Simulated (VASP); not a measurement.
# PdPt in VASP: settings compared

Aim: see how the results for PdPt move with the level of theory and the settings. Levels: PBEsol, PBE+D3. Tasks: relaxation of the atoms.

All numbers are computed with VASP 6.6.1; they aren't measurements. Logs are shortened: lines on timing, memory, paths and dates and some standing lists are left out, and cuts for length are marked.

**1. The undisturbed crystal**

The cell holds a slab with vacuum, 6 atoms: a = 2.767 Å, b = 2.767 Å, c = 26.401 Å, α = 90.00°, β = 90.00°, γ = 120.00°.

**2. Relaxation of the atoms, PBEsol (the (0 0 1) slab of PdPt, cut from the database cell, not relaxed)**

Input file INCAR:

```
SYSTEM = PdPt
ALGO = Normal
DIPOL = 0.5 0.5 0.500
EDIFF = 1E-6
EDIFFG = -0.01
ENCUT = 520
GGA = PS
IBRION = 2
IDIPOL = 3
ISIF = 2
ISMEAR = 0
LASPH = .TRUE.
LCHARG = .FALSE.
LDIPOL = .TRUE.
LREAL = .FALSE.
LWAVE = .FALSE.
NELM = 60
NSW = 60
PREC = Accurate
SIGMA = 0.05
```

Input file KPOINTS:

```
k-points
0
G
  11 11 1
  0 0 0
```

Input file POSCAR:

```
PdPt
1.0
    2.7668025956      0.0000000000      0.0000000000
   -1.3834012978      2.3961213350      0.0000000000
    0.0000000000      0.0000000000     26.4009171702
Pt Pd
3 3
Selective dynamics
Direct
    0.3333333333      0.6666666667      0.2840810397  F F F
    0.0000000000      0.0000000000      0.4568162079  F F F
    0.6666666666      0.3333333333      0.6295513762  T T T
    0.6666666667      0.3333333333      0.3704486238  F F F
    0.3333333333      0.6666666667      0.5431837921  T T T
    0.0000000000      0.0000000000      0.7159189603  T T T
```

Potentials or basis: VASP PAW PBE potentials, release 64 (Pt, Pd).

Started as:

```bash
cat potpaw_PBE.64/Pt/POTCAR potpaw_PBE.64/Pd/POTCAR > POTCAR
mpirun -np 1 vasp_std > vasp.out
```

OUTCAR:

```text
SYSTEM = PdPt
   EDIFF = 1E-6
   EDIFFG = -0.01
   ENCUT = 520
   GGA = PS
   IBRION = 2
   ISIF = 2
   ISMEAR = 0
   LASPH = .TRUE.
   LREAL = .FALSE.
   NELM = 60
   NSW = 60
   PREC = Accurate

 ion  position               nearest neighbor table
   1  0.333  0.667  0.284-   4 2.78   4 2.78   4 2.78
   2  0.000  0.000  0.457-   4 2.78   4 2.78   4 2.78   5 2.78   5 2.78   5 2.78
   3  0.667  0.333  0.630-   5 2.78   6 2.78   6 2.78   5 2.78   5 2.78   6 2.78
   4  0.667  0.333  0.370-   1 2.78   2 2.78   1 2.78   2 2.78   2 2.78   1 2.78
   5  0.333  0.667  0.543-   3 2.78   3 2.78   3 2.78   2 2.78   2 2.78   2 2.78
   6  0.000  0.000  0.716-   3 2.78   3 2.78   3 2.78

  LATTYP: Found a hexagonal cell.
 ALAT       =     2.7668025956
 C/A-ratio  =     9.5420313730

  Lattice vectors:

 A1 = (   2.7668025956,   0.0000000000,   0.0000000000)
 A2 = (  -1.3834012978,   2.3961213350,   0.0000000000)
 A3 = (   0.0000000000,   0.0000000000,  26.4009171702)

Analysis of symmetry for initial positions (statically):
=====================================================================
 Subroutine PRICEL returns:
 Original cell was already a primitive cell.

 Routine SETGRP: Setting up the symmetry group for a
 hexagonal supercell.

 Subroutine GETGRP returns: Found  6 space group operations
 (whereof  6 operations were pure point group operations)
 out of a pool of 24 trial point group operations.

The static configuration has the point symmetry C_3v.

Analysis of symmetry for dynamics (positions and initial velocities):
=====================================================================
 Subroutine PRICEL returns:
 Original cell was already a primitive cell.

 Routine SETGRP: Setting up the symmetry group for a
 hexagonal supercell.

 Subroutine GETGRP returns: Found  6 space group operations
 (whereof  6 operations were pure point group operations)
 out of a pool of 24 trial point group operations.

The dynamic configuration has the point symmetry C_3v.

Analysis of constrained symmetry for selective dynamics:
=====================================================================
 Subroutine PRICEL returns:
 Original cell was already a primitive cell.

 Routine SETGRP: Setting up the symmetry group for a
 hexagonal supercell.

 Subroutine GETGRP returns: Found  6 space group operations
 (whereof  6 operations were pure point group operations)
 out of a pool of 24 trial point group operations.

The constrained configuration has the point symmetry C_3v.

 Subroutine INISYM returns: Found  6 space group operations
 (whereof  6 operations are pure point group operations),
 and found     1 'primitive' translations

----------------------------------------------------------------------------------------

                                     Primitive cell

  volume of cell :     175.0274

  direct lattice vectors                    reciprocal lattice vectors
     2.766802596  0.000000000  0.000000000     0.361428026  0.208670568  0.000000000
    -1.383401298  2.396121335  0.000000000     0.000000000  0.417341136  0.000000000
     0.000000000  0.000000000 26.400917170     0.000000000  0.000000000  0.037877472

  length of vectors
     2.766802596  2.766802596 26.400917170     0.417341136  0.417341136  0.037877472

  position of ions in fractional coordinates (direct lattice)
     0.333333333  0.666666667  0.284081040
     0.000000000  0.000000000  0.456816208
     0.666666667  0.333333333  0.629551376
     0.666666667  0.333333333  0.370448624
     0.333333333  0.666666667  0.543183792
     0.000000000  0.000000000  0.715918960

  ion indices of the primitive-cell ions
   primitive index   ion index
                 1           1
                 2           2
                 3           3
                 4           4
                 5           5
                 6           6

----------------------------------------------------------------------------------------

[... 28 lines left out ...]
  0.181818  0.000000  0.000000      6.000000
  0.272727 -0.000000  0.000000      6.000000
  0.363636 -0.000000  0.000000      6.000000
  0.454545 -0.000000  0.000000      6.000000
[... 8 lines left out ...]
  0.272727  0.272727  0.000000      6.000000
  0.363636  0.272727  0.000000      6.000000
   k-points           NKPTS =     16   k-points in BZ     NKDIM =     16   number of bands    NBANDS=     36
   number of dos      NEDOS =    301   number of ions     NIONS =      6
   total plane-waves  NPLWV = 112896
   dimension x,y,z NGX =    24 NGY =   24 NGZ =  196
   dimension x,y,z NGXF=    48 NGYF=   48 NGZF=  392
   ions per type =               3   3
   NGX,Y,Z   is equivalent  to a cutoff of  14.42, 14.42, 12.34 a.u.
   NGXF,Y,Z  is equivalent  to a cutoff of  28.84, 28.84, 24.68 a.u.
 SYSTEM =  PdPt
   PREC   = accura    normal or accurate (medium, high low for compatibility)
   ISTART =      0    job   : 0-new  1-cont  2-samecut
   ICHARG =      2    charge: 1-file 2-atom 10-const
   ISPIN  =      1    spin polarized calculation?
   LNONCOLLINEAR =      F non collinear calculations
   LSORBIT =      F    spin-orbit coupling
   LASPH  =      T    aspherical Exc in radial PAW
   ENCUT  =  520.0 eV  38.22 Ry    6.18 a.u.   5.14  5.14 49.09*2*pi/ulx,y,z
   NELM   =     60;   NELMIN=  2; NELMDL= -5     # of ELM steps
   EDIFF  = 0.1E-05   stopping-criterion for ELM
   LREAL  =      F    real-space projection
   EDIFFG = -.1E-01   stopping-criterion for IOM
   NSW    =     60    number of steps for IOM
   IBRION =      2    ionic relax: 0-MD 1-quasi-New 2-CG
   NFREE  =      1    steps in history (QN), initial steepest desc. (CG)
   ISIF   =      2    stress and relaxation
   ISYM   =      2    0-nonsym 1-usesym 2-fastsym
   POTIM  = 0.5000    time-step for ionic-motion
   TEBEG  =    0.0;   TEEND  =   0.0 temperature during run
   PSTRESS=    0.0 pullay stress
   NELECT =      60.0000    total number of electrons
   NUPDOWN=      -1.0000    fix difference up-down
   EMIN   =  10.00;   EMAX   =-10.00  energy-range for DOS
   EFERMI =   0.00;   METHOD = LEGACY
   ISMEAR =     0;   SIGMA  =   0.05  broadening in eV -4-tet -1-fermi 0-gaus
   EFERMI_NEDOS =   21; number of points for ismear=-14 and -15
   IALGO  =     38    algorithm
   IMIX   =      4    mixing-type and parameters
     AMIX     =   0.40;   BMIX     =  1.00
     AMIX_MAG =   1.60;   BMIX_MAG =  1.00
  volume/ion in A,a.u.               =      29.17       196.86
  Fermi-wavevector in a.u.,A,eV,Ry     =   1.145750  2.165154 17.860958  1.312743
  Thomas-Fermi vector in A             =   2.282437
   LORBIT       =      0    0 simple, 1 ext, 2 COOP (PROOUT), +10 PAW based schemes
   GGA     = PS    functional components
   LHFCALC =     F    Hartree Fock is set to
   AEXX    =    0.0000 exact exchange contribution
   IVDW    =     0    specifies the selected vdW correction
   LEPSILON=     F    determine dielectric tensor
   LRPA    =     F    only Hartree local field effects (RPA)
 conjugate gradient relaxation of ions
 non-spin polarized calculation
 Gauss-broadening in eV      SIGMA  =   0.05
  energy-cutoff  :      520.00
  volume of cell :      175.03
 maximum number of plane-waves:      4741
 NGX is ok and might be reduce to    24
   NGX = 11   NGY = 11   NGZ = 99

--------------------------------------- Ionic step        1  -------------------------------------------

 number of electron      60.0000003 magnetization

 Free energy of the ion-electron system (eV)
  ---------------------------------------------------
  ext. energy  EPLUGINS =         0.00000000
  ---------------------------------------------------
  free energy    TOTEN  =       -37.42364773 eV

  energy without entropy =      -37.40137689  energy(sigma->0) =      -37.41251231

------------------------ aborting loop because EDIFF is reached ----------------------------------------

 vacuum level on the upper side and lower side of the slab       (xc-potential included)        -0.535        -0.074

  FORCE on cell =-STRESS in cart. coord.  units (eV):
  Direction    XX          YY          ZZ          XY          YZ          ZX
  --------------------------------------------------------------------------------------
  -------------------------------------------------------------------------------------
  Total       -6.2708786     -6.2708786     -3.2953926      0.0000000      0.0000000     -0.0000000
  in kB      -57.4027868    -57.4027868    -30.1655848      0.0000000      0.0000000     -0.0000000
  external PRESSURE =     -48.3237195 kB  Pullay stress =       0.0000000 kB
[... 101 lines left out ...]
  FREE ENERGIE OF THE ION-ELECTRON SYSTEM (eV)
  ---------------------------------------------------
  free  energy   TOTEN  =       -37.4331488374 eV

  energy  without entropy=      -37.4111884737  energy(sigma->0) =      -37.42216866

 dipolmoment           0.000000      0.000000      0.004231 electrons x Angstroem

[... ionic steps 4 to 9 ...]

--------------------------------------- Ionic step       10  -------------------------------------------

 number of electron      60.0000003 magnetization

------------------------ aborting loop because EDIFF is reached ----------------------------------------
[... 75 lines left out ...]
--------------------------------------- Ionic step       12  -------------------------------------------

 number of electron      60.0000004 magnetization

 dipolmoment           0.000000      0.000000     -0.018249 electrons x Angstroem

 Free energy of the ion-electron system (eV)
  ---------------------------------------------------
  ext. energy  EPLUGINS =         0.00000000
  ---------------------------------------------------
  free energy    TOTEN  =       -37.44888066 eV

  energy without entropy =      -37.42828456  energy(sigma->0) =      -37.43858261

 E-fermi :   2.5298     XC(G=0):  -7.5641

 val. band max:        2.5296469966   @ k =   0.4545  -0.0000   0.0000
 cond. band min:       2.5344593540   @ k =   0.4545  -0.0000   0.0000
 fundamental gap:      0.0048123574
 Fermi energy:         2.5297882845

 k-point     1 :       0.0000    0.0000    0.0000
  band No.  band energies     occupation
      1      -6.3147      2.00000
      2      -5.7468      2.00000
      3      -5.0313      2.00000
      4      -3.5744      2.00000
      5      -3.2245      2.00000
      6      -2.8796      2.00000
[... 613 lines left out ...]
     35       8.4269      0.00000
     36       8.8381      0.00000

------------------------ aborting loop because EDIFF is reached ----------------------------------------

 vacuum level on the upper side and lower side of the slab       (xc-potential included)        -0.358         0.147

  FORCE on cell =-STRESS in cart. coord.  units (eV):
  Direction    XX          YY          ZZ          XY          YZ          ZX
  --------------------------------------------------------------------------------------
  -------------------------------------------------------------------------------------
  Total       -5.1518271     -5.1518271     -1.2726437      0.0000000      0.0000000     -0.0000000
  in kB      -47.1591390    -47.1591390    -11.6496107      0.0000000      0.0000000     -0.0000000
  external PRESSURE =     -35.3226295 kB  Pullay stress =       0.0000000 kB
[... 21 lines left out ...]
  FREE ENERGIE OF THE ION-ELECTRON SYSTEM (eV)
  ---------------------------------------------------
  free  energy   TOTEN  =       -37.4488806605 eV

  energy  without entropy=      -37.4282845642  energy(sigma->0) =      -37.43858261

 reached required accuracy - stopping structural energy minimisation

 vacuum level on the upper side and lower side of the slab         7.749         8.262
```

Run time: 12 min. Hardware: 1 thread of Intel Xeon 6975P-C (Granite Rapids), shared host; peak memory 0.38 GiB.

What came out:

```
Free energy               : -37.4489 eV
Energy gained by relaxing : 4.2 meV/atom
Ionic steps               : 12
Band gap on the k mesh    : none (metal or under the smearing width)
```

The path:
| step | energy change (eV) | largest force (eV/Å) | pressure (GPa) |
| --- | --- | --- | --- |
| 1 | 0.0000 | 0.1917 | -4.83 |
| 2 | -0.0027 | 0.1920 | -4.77 |
| 3 | -0.0095 | 0.1902 | -4.57 |
| 4 | -0.0175 | 0.2377 | -4.16 |
| 5 | -0.0183 | 0.3034 | -3.94 |
| 6 | -0.0203 | 0.2611 | -3.88 |
| 7 | -0.0242 | 0.2745 | -3.68 |
| 8 | -0.0229 | 0.4830 | -3.24 |
| 9 | -0.0252 | 0.3543 | -3.51 |
| 10 | -0.0252 | 0.3591 | -3.50 |
| 11 | -0.0252 | 0.3596 | -3.51 |
| 12 | -0.0252 | 0.3635 | -3.53 |

Final structure:
```cif
data_structure
_symmetry_space_group_name_H-M 'P 1'
_symmetry_Int_Tables_number 1
_cell_length_a 2.7668
_cell_length_b 2.7668
_cell_length_c 26.4009
_cell_angle_alpha 90.000
_cell_angle_beta 90.000
_cell_angle_gamma 120.000
_cell_volume 175.03
loop_
_atom_site_label
_atom_site_type_symbol
_atom_site_fract_x
_atom_site_fract_y
_atom_site_fract_z
_atom_site_occupancy
Pt1 Pt 0.33333 0.66667 0.28408 1
Pt2 Pt 0.00000 0.00000 0.45682 1
Pt3 Pt 0.66667 0.33333 0.62485 1
Pd1 Pd 0.66667 0.33333 0.37045 1
Pd2 Pd 0.33333 0.66667 0.54067 1
Pd3 Pd 0.00000 0.00000 0.71017 1
```

Levels at points of the mesh, in eV from the Fermi level:
```
           k point  band 29  band 30  band 31  band 32  band 33  band 34
(0.00, 0.00, 0.00)    -1.10    -0.65    -0.65    -0.19    -0.19     0.03
```

Caveat: the PAW data sets were made with another functional, which shifts forces and pressure a little.

**3. Relaxation of the atoms, PBE+D3 (the (0 0 1) slab of PdPt, cut from the database cell, not relaxed)**

Input file INCAR:

```
PREC     = Accurate       # precision mode
ENCUT    = 520            # plane-wave cutoff, eV
EDIFF    = 1E-6           # SCF threshold, eV
ISMEAR   = 0              # smearing method
SIGMA    = 0.05           # smearing width, eV
LREAL    = False          # projectors in reciprocal space
LASPH    = True           # aspherical terms in the spheres
NELM     = 80             # most SCF steps
ALGO     = Fast           # electronic algorithm
ISIF     = 2              # what is computed and relaxed
LWAVE    = False          # write WAVECAR
LCHARG   = False          # write CHGCAR
LDIPOL   = True         
IDIPOL   = 3            
DIPOL    = 0.5 0.5 0.500
GGA      = PE             # functional
IVDW     = 11             # dispersion correction
IBRION   = 2              # ionic algorithm
NSW      = 60             # ionic steps
EDIFFG   = -0.01          # ionic threshold
```

Input file KPOINTS:

```
Automatic mesh
0
Gamma
  11 11 1
```

POSCAR is that of step 2.

Potentials or basis: VASP PAW PBE potentials, release 64 (Pt, Pd).

Started as:

```bash
cat potpaw_PBE.64/Pt/POTCAR potpaw_PBE.64/Pd/POTCAR > POTCAR
mpirun -np 1 vasp_std > vasp.out
```

It took 14 min on 1 thread of Intel Xeon 6975P-C (Granite Rapids), shared host; peak memory 0.41 GiB.

It converged, with:

```yaml
Free_energy: -36.1438 eV
Energy_gained_by_relaxing: 2.4 meV/atom
Ionic_steps: 17
Band_gap_on_the_k_mesh: none (metal or under the smearing width)
Dispersion_energy_per_atom: -0.536 eV
```

Step by step:
```csv
step,energy change (eV),largest force (eV/Å),pressure (GPa)
1,0.0000,0.3220,-3.35
2,-0.0042,0.2787,-3.38
3,-0.0049,0.2789,-3.39
4,-0.0046,0.2793,-3.40
5,-0.0051,0.2793,-3.40
6,-0.0070,0.2825,-3.37
7,-0.0086,0.2881,-3.27
8,-0.0103,0.2892,-3.17
9,-0.0135,0.2938,-2.86
10,-0.0106,0.4185,-2.19
11,-0.0140,0.3130,-2.68
12,-0.0140,0.3180,-2.66
13,-0.0142,0.2948,-2.66
14,-0.0142,0.2951,-2.66
15,-0.0142,0.2947,-2.66
16,-0.0142,0.2941,-2.66
17,-0.0142,0.2946,-2.66
```

Final structure:
```
Pt Pd
1.0
     2.76680    0.00000    0.00000
    -1.38340    2.39612    0.00000
     0.00000    0.00000   26.40092
Pt Pd
3 3
Direct
  0.33333 0.66667 0.28408
  0.00000 0.00000 0.45682
  0.66667 0.33333 0.62595
  0.66667 0.33333 0.37045
  0.33333 0.66667 0.54117
  0.00000 0.00000 0.71283
```

Levels at points of the mesh, in eV from the Fermi level:
```tsv
k point	band 28	band 29	band 30	band 31	band 32	band 33	band 34	band 35
(0.00, 0.00, 0.00)	-1.06	-1.06	-0.64	-0.64	-0.20	-0.20	0.01	0.01
```

The run has no spin-orbit coupling, so splittings on Pt are missing.
